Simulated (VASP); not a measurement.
# BaSn5 (P6/mmm) in VASP: notebook

The runs below take BaSn5 through single point, with PBEsol.

Everything below comes from runs of VASP 6.6.1. Logs are shortened: lines on timing, memory, paths and dates and some standing lists are left out, and cuts for length are marked.

### 1 The cell of the first run

Symmetry: P6/mmm, No. 191, hexagonal system. Conventional cell: a = 5.387 Å, b = 5.387 Å, c = 7.313 Å, α = 90.00°, β = 90.00°, γ = 120.00°. Within 4.8 Å of Ba (site symmetry 6/mmm) lie 14 Sn at 3.66 to 3.79 Å. Sn (site symmetry 3m) has 7 Sn at 2.99 to 3.45 Å and 3 Ba at 3.79 Å within 3.9 Å. Sn (site symmetry 6/mmm) has 12 Sn at 3.45 Å and 2 Ba at 3.66 Å within 4.5 Å.

### 2 Single point, PBEsol

Contents of INCAR:

```
SYSTEM = BaSn5
  ALGO = Fast
  EDIFF = 1E-6
  ENCUT = 520
  GGA = PS
  ISIF = 2
  ISMEAR = 0
  LASPH = .TRUE.
  LCHARG = .FALSE.
  LREAL = .FALSE.
  LWAVE = .FALSE.
  NBANDS = 49
  NELM = 100
  PREC = Accurate
  SIGMA = 0.1
```

Contents of KPOINTS:

```
k-points
0
G
  12 12 6
  0 0 0
```

Contents of POSCAR:

```
BaSn5
1.0
    5.3873463238      0.0000000000      0.0000000000
   -2.6936731619      4.6655787754      0.0000000000
    0.0000000000      0.0000000000      7.3130572600
Ba Sn
1 5
Direct
    0.0000000000      0.0000000000      0.5000000000
    0.6666666667      0.3333333333      0.7954522254
    0.0000000000      0.0000000000      0.0000000000
    0.6666666667      0.3333333333      0.2045477746
    0.3333333333      0.6666666667      0.2045477746
    0.3333333333      0.6666666667      0.7954522254
```

Potentials or basis: VASP PAW PBE potentials, release 64 (Ba_sv, Sn_d).

Run with:

```sh
cat potpaw_PBE.64/Ba_sv/POTCAR potpaw_PBE.64/Sn_d/POTCAR > POTCAR
mpirun -np 1 vasp_std > vasp.out
```

OUTCAR:

```text
SYSTEM = BaSn5
   EDIFF = 1E-6
   ENCUT = 520
   GGA = PS
   ISIF = 2
   ISMEAR = 0
   LASPH = .TRUE.
   LREAL = .FALSE.
   NELM = 100
   PREC = Accurate

 ion  position               nearest neighbor table
   1  0.000  0.000  0.500-   3 3.66   3 3.66   4 3.79   5 3.79   6 3.79   2 3.79   2 3.79   4 3.79
                             5 3.79   6 3.79   2 3.79   4 3.79   5 3.79   6 3.79
   2  0.667  0.333  0.795-   4 2.99   6 3.11   6 3.11   6 3.11   3 3.45   3 3.45   3 3.45   1 3.79
                             1 3.79   1 3.79
   3  0.000  0.000  0.000-   2 3.45   4 3.45   5 3.45   6 3.45   2 3.45   4 3.45   5 3.45   6 3.45
                             2 3.45   4 3.45   5 3.45   6 3.45   1 3.66   1 3.66
   4  0.667  0.333  0.205-   2 2.99   5 3.11   5 3.11   5 3.11   3 3.45   3 3.45   3 3.45   1 3.79
                             1 3.79   1 3.79
   5  0.333  0.667  0.205-   6 2.99   4 3.11   4 3.11   4 3.11   3 3.45   3 3.45   3 3.45   1 3.79
                             1 3.79   1 3.79
   6  0.333  0.667  0.795-   5 2.99   2 3.11   2 3.11   2 3.11   3 3.45   3 3.45   3 3.45   1 3.79
                             1 3.79   1 3.79

  LATTYP: Found a hexagonal cell.
 ALAT       =     5.3873463238
 C/A-ratio  =     1.3574507411

  Lattice vectors:

 A1 = (   5.3873463238,   0.0000000000,   0.0000000000)
 A2 = (  -2.6936731619,   4.6655787754,   0.0000000000)
 A3 = (   0.0000000000,   0.0000000000,   7.3130572600)

Analysis of symmetry for initial positions (statically):
=====================================================================
 Subroutine PRICEL returns:
 Original cell was already a primitive cell.

 Routine SETGRP: Setting up the symmetry group for a
 hexagonal supercell.

 Subroutine GETGRP returns: Found 24 space group operations
 (whereof 24 operations were pure point group operations)
 out of a pool of 24 trial point group operations.

The static configuration has the point symmetry D_6h.

Analysis of symmetry for dynamics (positions and initial velocities):
=====================================================================
 Subroutine PRICEL returns:
 Original cell was already a primitive cell.

 Routine SETGRP: Setting up the symmetry group for a
 hexagonal supercell.

 Subroutine GETGRP returns: Found 24 space group operations
 (whereof 24 operations were pure point group operations)
 out of a pool of 24 trial point group operations.

The dynamic configuration has the point symmetry D_6h.

 Subroutine INISYM returns: Found 24 space group operations
 (whereof 24 operations are pure point group operations),
 and found     1 'primitive' translations

----------------------------------------------------------------------------------------

                                     Primitive cell

  volume of cell :     183.8143

  direct lattice vectors                    reciprocal lattice vectors
     5.387346324  0.000000000  0.000000000     0.185620144  0.107167840  0.000000000
    -2.693673162  4.665578775  0.000000000     0.000000000  0.214335680  0.000000000
     0.000000000  0.000000000  7.313057260     0.000000000  0.000000000  0.136741716

  length of vectors
     5.387346324  5.387346324  7.313057260     0.214335680  0.214335680  0.136741716

  position of ions in fractional coordinates (direct lattice)
     0.000000000  0.000000000  0.500000000
     0.666666667  0.333333333  0.795452225
     0.000000000  0.000000000  0.000000000
     0.666666667  0.333333333  0.204547775
     0.333333333  0.666666667  0.204547775
     0.333333333  0.666666667  0.795452225

  ion indices of the primitive-cell ions
   primitive index   ion index
                 1           1
                 2           2
                 3           3
                 4           4
                 5           5
                 6           6

----------------------------------------------------------------------------------------

 KPOINTS: k-points

Automatic generation of k-mesh.
 Grid dimensions read from file:
 generate k-points for:   12   12    6

 Generating k-lattice:

  Cartesian coordinates                     Fractional coordinates (reciprocal lattice)
     0.015468345  0.008930653  0.000000000     0.083333333 -0.000000000  0.000000000
     0.000000000  0.017861307  0.000000000     0.000000000  0.083333333  0.000000000
     0.000000000  0.000000000  0.022790286     0.000000000  0.000000000  0.166666667

  Length of vectors
     0.017861307  0.017861307  0.022790286

  Shift w.r.t. Gamma in fractional coordinates (k-lattice)
     0.000000000  0.000000000  0.000000000

 Subroutine IBZKPT returns following result:
 ===========================================

 Found     76 irreducible k-points:

 Following reciprocal coordinates:
            Coordinates               Weight
  0.000000  0.000000  0.000000      1.000000
  0.083333  0.000000  0.000000      6.000000
  0.166667  0.000000  0.000000      6.000000
  0.250000  0.000000  0.000000      6.000000
  0.333333  0.000000  0.000000      6.000000
  0.416667  0.000000  0.000000      6.000000
[... 16 lines left out ...]
  0.250000  0.000000  0.166667     12.000000
  0.333333  0.000000  0.166667     12.000000
 [... further k-points ...]
   k-points           NKPTS =     76   k-points in BZ     NKDIM =     76   number of bands    NBANDS=     49
   number of dos      NEDOS =    301   number of ions     NIONS =      6
   total plane-waves  NPLWV =  86400
   dimension x,y,z NGX =    40 NGY =   40 NGZ =   54
   dimension x,y,z NGXF=    80 NGYF=   80 NGZF=  108
   ions per type =               1   5
   NGX,Y,Z   is equivalent  to a cutoff of  12.34, 12.34, 12.28 a.u.
   NGXF,Y,Z  is equivalent  to a cutoff of  24.69, 24.69, 24.55 a.u.
 SYSTEM =  BaSn5
   PREC   = accura    normal or accurate (medium, high low for compatibility)
   ISTART =      0    job   : 0-new  1-cont  2-samecut
   ICHARG =      2    charge: 1-file 2-atom 10-const
   ISPIN  =      1    spin polarized calculation?
   LNONCOLLINEAR =      F non collinear calculations
   LSORBIT =      F    spin-orbit coupling
   LASPH  =      T    aspherical Exc in radial PAW
   ENCUT  =  520.0 eV  38.22 Ry    6.18 a.u.  10.02 10.02 13.60*2*pi/ulx,y,z
   NELM   =    100;   NELMIN=  2; NELMDL= -5     # of ELM steps
   EDIFF  = 0.1E-05   stopping-criterion for ELM
   LREAL  =      F    real-space projection
   EDIFFG = 0.1E-04   stopping-criterion for IOM
   NSW    =      0    number of steps for IOM
   IBRION =     -1    ionic relax: 0-MD 1-quasi-New 2-CG
   NFREE  =      0    steps in history (QN), initial steepest desc. (CG)
   ISIF   =      2    stress and relaxation
   ISYM   =      2    0-nonsym 1-usesym 2-fastsym
   POTIM  = 0.5000    time-step for ionic-motion
   TEBEG  =    0.0;   TEEND  =   0.0 temperature during run
   PSTRESS=    0.0 pullay stress
   NELECT =      80.0000    total number of electrons
   NUPDOWN=      -1.0000    fix difference up-down
   EMIN   =  10.00;   EMAX   =-10.00  energy-range for DOS
   EFERMI =   0.00;   METHOD = LEGACY
   ISMEAR =     0;   SIGMA  =   0.10  broadening in eV -4-tet -1-fermi 0-gaus
   EFERMI_NEDOS =   21; number of points for ismear=-14 and -15
   IALGO  =     68    algorithm
   IMIX   =      4    mixing-type and parameters
     AMIX     =   0.40;   BMIX     =  1.00
     AMIX_MAG =   1.60;   BMIX_MAG =  1.00
  volume/ion in A,a.u.               =      30.64       206.74
  Fermi-wavevector in a.u.,A,eV,Ry     =   1.240638  2.344466 20.941846  1.539182
  Thomas-Fermi vector in A             =   2.375070
   LORBIT       =      0    0 simple, 1 ext, 2 COOP (PROOUT), +10 PAW based schemes
   GGA     = PS    functional components
   LHFCALC =     F    Hartree Fock is set to
   AEXX    =    0.0000 exact exchange contribution
   IVDW    =     0    specifies the selected vdW correction
   LEPSILON=     F    determine dielectric tensor
   LRPA    =     F    only Hartree local field effects (RPA)
 non-spin polarized calculation
 RMM-DIIS sequential band-by-band and
 Gauss-broadening in eV      SIGMA  =   0.10
  energy-cutoff  :      520.00
  volume of cell :      183.81
 maximum number of plane-waves:      4992
   NGX = 21   NGY = 21   NGZ = 27

 number of electron      80.0000028 magnetization

 Free energy of the ion-electron system (eV)
  ---------------------------------------------------
  ext. energy  EPLUGINS =         0.00000000
  ---------------------------------------------------
  free energy    TOTEN  =       -25.46400270 eV

  energy without entropy =      -25.44927544  energy(sigma->0) =      -25.45663907

 E-fermi :   6.4434     XC(G=0):  -9.9225

 val. band max:        6.4430642041   @ k =   0.1667   0.1667   0.1667
 cond. band min:       6.4478417794   @ k =   0.1667   0.0833   0.0000
 fundamental gap:      0.0047775754
 Fermi energy:         6.4433846235

 k-point     1 :       0.0000    0.0000    0.0000
  band No.  band energies     occupation
      1     -21.8083      2.00000
      2     -15.0092      2.00000
      3     -14.9822      2.00000
      4     -14.9822      2.00000
      5     -14.9189      2.00000
      6     -14.9189      2.00000
[... 41 lines left out ...]
     48       8.6984      0.00000
     49       9.6234      0.00000

 k-point     2 :       0.0833    0.0000    0.0000
  band No.  band energies     occupation
      1     -21.8082      2.00000
      2     -15.0086      2.00000
      3     -14.9810      2.00000
      4     -14.9792      2.00000
      5     -14.9289      2.00000
      6     -14.9282      2.00000
[... 41 lines left out ...]
     48       8.8830      0.00000
     49       9.5645      0.00000

 k-point     3 :       0.1667    0.0000    0.0000
  band No.  band energies     occupation
      1     -21.8077      2.00000
      2     -15.0069      2.00000
      3     -14.9776      2.00000
      4     -14.9712      2.00000
      5     -14.9422      2.00000
      6     -14.9412      2.00000
[... 1081 lines left out ...]
     48       9.7009      0.00000
     49      10.1772      0.00000

 k-point    24 :       0.3333    0.0000    0.1667
  band No.  band energies     occupation
      1     -21.8064      2.00000
      2     -15.0025      2.00000
      3     -14.9746      2.00000
      4     -14.9654      2.00000
      5     -14.9647      2.00000
      6     -14.9549      2.00000
[... 41 lines left out ...]
     48       9.8636      0.00000
     49      10.3759      0.00000

 [... further k-points ...]

------------------------ aborting loop because EDIFF is reached ----------------------------------------

  FORCE on cell =-STRESS in cart. coord.  units (eV):
  Direction    XX          YY          ZZ          XY          YZ          ZX
  --------------------------------------------------------------------------------------
  -------------------------------------------------------------------------------------
  Total       -1.7209931     -1.7209931     -2.4240158      0.0000000      0.0000000      0.0000000
  in kB      -15.0006579    -15.0006579    -21.1284011      0.0000000      0.0000000      0.0000000
  external PRESSURE =     -17.0432390 kB  Pullay stress =       0.0000000 kB

 VOLUME and BASIS-vectors are now :
 -----------------------------------------------------------------------------
  energy-cutoff  :      520.00
  volume of cell :      183.81
      direct lattice vectors                 reciprocal lattice vectors
     5.387346324  0.000000000  0.000000000     0.185620144  0.107167840  0.000000000
    -2.693673162  4.665578775  0.000000000     0.000000000  0.214335680  0.000000000
     0.000000000  0.000000000  7.313057260     0.000000000  0.000000000  0.136741716

 POSITION                                       TOTAL-FORCE (eV/Angst)
 -----------------------------------------------------------------------------------
      0.00000      0.00000      3.65653         0.000000      0.000000      0.000000
      2.69367      1.55519      5.81719         0.000000      0.000000      0.019161
      0.00000      0.00000      0.00000         0.000000      0.000000      0.000000
      2.69367      1.55519      1.49587        -0.000000      0.000000     -0.019161
     -0.00000      3.11039      1.49587        -0.000000      0.000000     -0.019161
     -0.00000      3.11039      5.81719        -0.000000     -0.000000      0.019161
 -----------------------------------------------------------------------------------
    total drift:                                0.000000     -0.000000      0.000000

  FREE ENERGIE OF THE ION-ELECTRON SYSTEM (eV)
  ---------------------------------------------------
  free  energy   TOTEN  =       -25.4640027024 eV

  energy  without entropy=      -25.4492754360  energy(sigma->0) =      -25.45663907
```

Run time: 6.6 min. Hardware: 1 thread of Intel Xeon 6975P-C (Granite Rapids), shared host; peak memory 0.65 GiB.

What came out:

| Item | Value |
| --- | --- |
| Free energy | -25.4640 eV |
| Pressure | -1.7 GPa |
| Largest force | 0.019 eV/Å |
| Band gap on the k mesh | zero (bands 40 and 41 overlap by 2.55 eV) |

Forces in eV/Å, atoms in the order of the input:
```
Ba   0.000  0.000  0.000
Sn   0.000  0.000  0.019
Sn   0.000  0.000  0.000
Sn   0.000  0.000 -0.019
Sn   0.000  0.000 -0.019
Sn   0.000  0.000  0.019
```

Caveat: the PAW data sets were made with another functional, which shifts forces and pressure a little; spin-orbit coupling is left out, which moves the levels of the heavy elements.

### 3 Single point, PBEsol (30.72 Å³/atom)

This run uses another cell than the first one, of 30.72 Å³/atom.

Contents of INCAR:

```
PREC = Accurate ; ENCUT = 520
EDIFF = 1E-7 ; ISMEAR = 0
SIGMA = 0.1 ; LREAL = F
LASPH = T ; NELM = 60
ALGO = Fast ; ISIF = 2
LWAVE = F ; LCHARG = F
GGA = PS ; NBANDS = 49
```

Contents of KPOINTS:

```
Automatic mesh
0
Gamma
  12 12 6
```

Contents of POSCAR:

```
BaSn5
1.0
    5.4106040378      0.0000000000      0.0000000000
   -2.7053020189      4.6857205466      0.0000000000
    0.0000000000      0.0000000000      7.2709492074
Ba Sn
1 5
Direct
    0.0000000000      0.0000000000      0.5000000000
    0.6666666667      0.3333333333      0.7946651752
    0.0000000000      0.0000000000      0.0000000000
    0.6666666667      0.3333333333      0.2053348248
    0.3333333333      0.6666666667      0.2053348248
    0.3333333333      0.6666666667      0.7946651752
```

Potentials or basis: VASP PAW PBE potentials, release 64 (Ba_sv, Sn_d).

Run with:

```sh
cat potpaw_PBE.64/Ba_sv/POTCAR potpaw_PBE.64/Sn_d/POTCAR > POTCAR
mpirun -np 1 vasp_std > vasp.out
```

It took 8.9 min on 1 thread of Intel Xeon 6975P-C (Granite Rapids), shared host; peak memory 0.66 GiB.

The run converged. Its results:

| Quantity | Value |
| --- | --- |
| Free energy | -25.4601 eV |
| Pressure | -1.9 GPa |
| Largest force | 0.011 eV/Å |
| Band gap on the k mesh | zero (bands 40 and 41 overlap by 2.51 eV) |

Forces in eV/Å, atoms in the order of the input:
```
Ba   0.000  0.000  0.000
Sn   0.000  0.000  0.011
Sn   0.000  0.000  0.000
Sn   0.000  0.000 -0.011
Sn   0.000  0.000 -0.011
Sn   0.000  0.000  0.011
```

Levels at points of the mesh, in eV from the Fermi level:
```csv
k point,band 36,band 37,band 38,band 39,band 40,band 41,band 42,band 43,band 44,band 45
"(0.00, 0.00, 0.00)",-2.64,-2.64,-1.71,-1.71,-0.82,-0.82,0.15,0.47,0.47,0.50
"(0.50, 0.00, 0.00)",-2.74,-2.16,-2.07,-1.21,0.40,1.78,1.89,2.11,2.53,2.94
"(0.00, 0.00, 0.50)",-2.30,-1.96,-1.96,-1.64,-1.61,-1.56,-1.56,0.77,1.66,1.77
"(0.50, 0.00, 0.50)",-2.21,-1.89,-1.81,-0.45,0.80,0.93,1.27,1.58,2.03,2.08
```

Caveat: the PAW data sets were made with another functional, which shifts forces and pressure a little; spin-orbit coupling is left out, which moves the levels of the heavy elements.
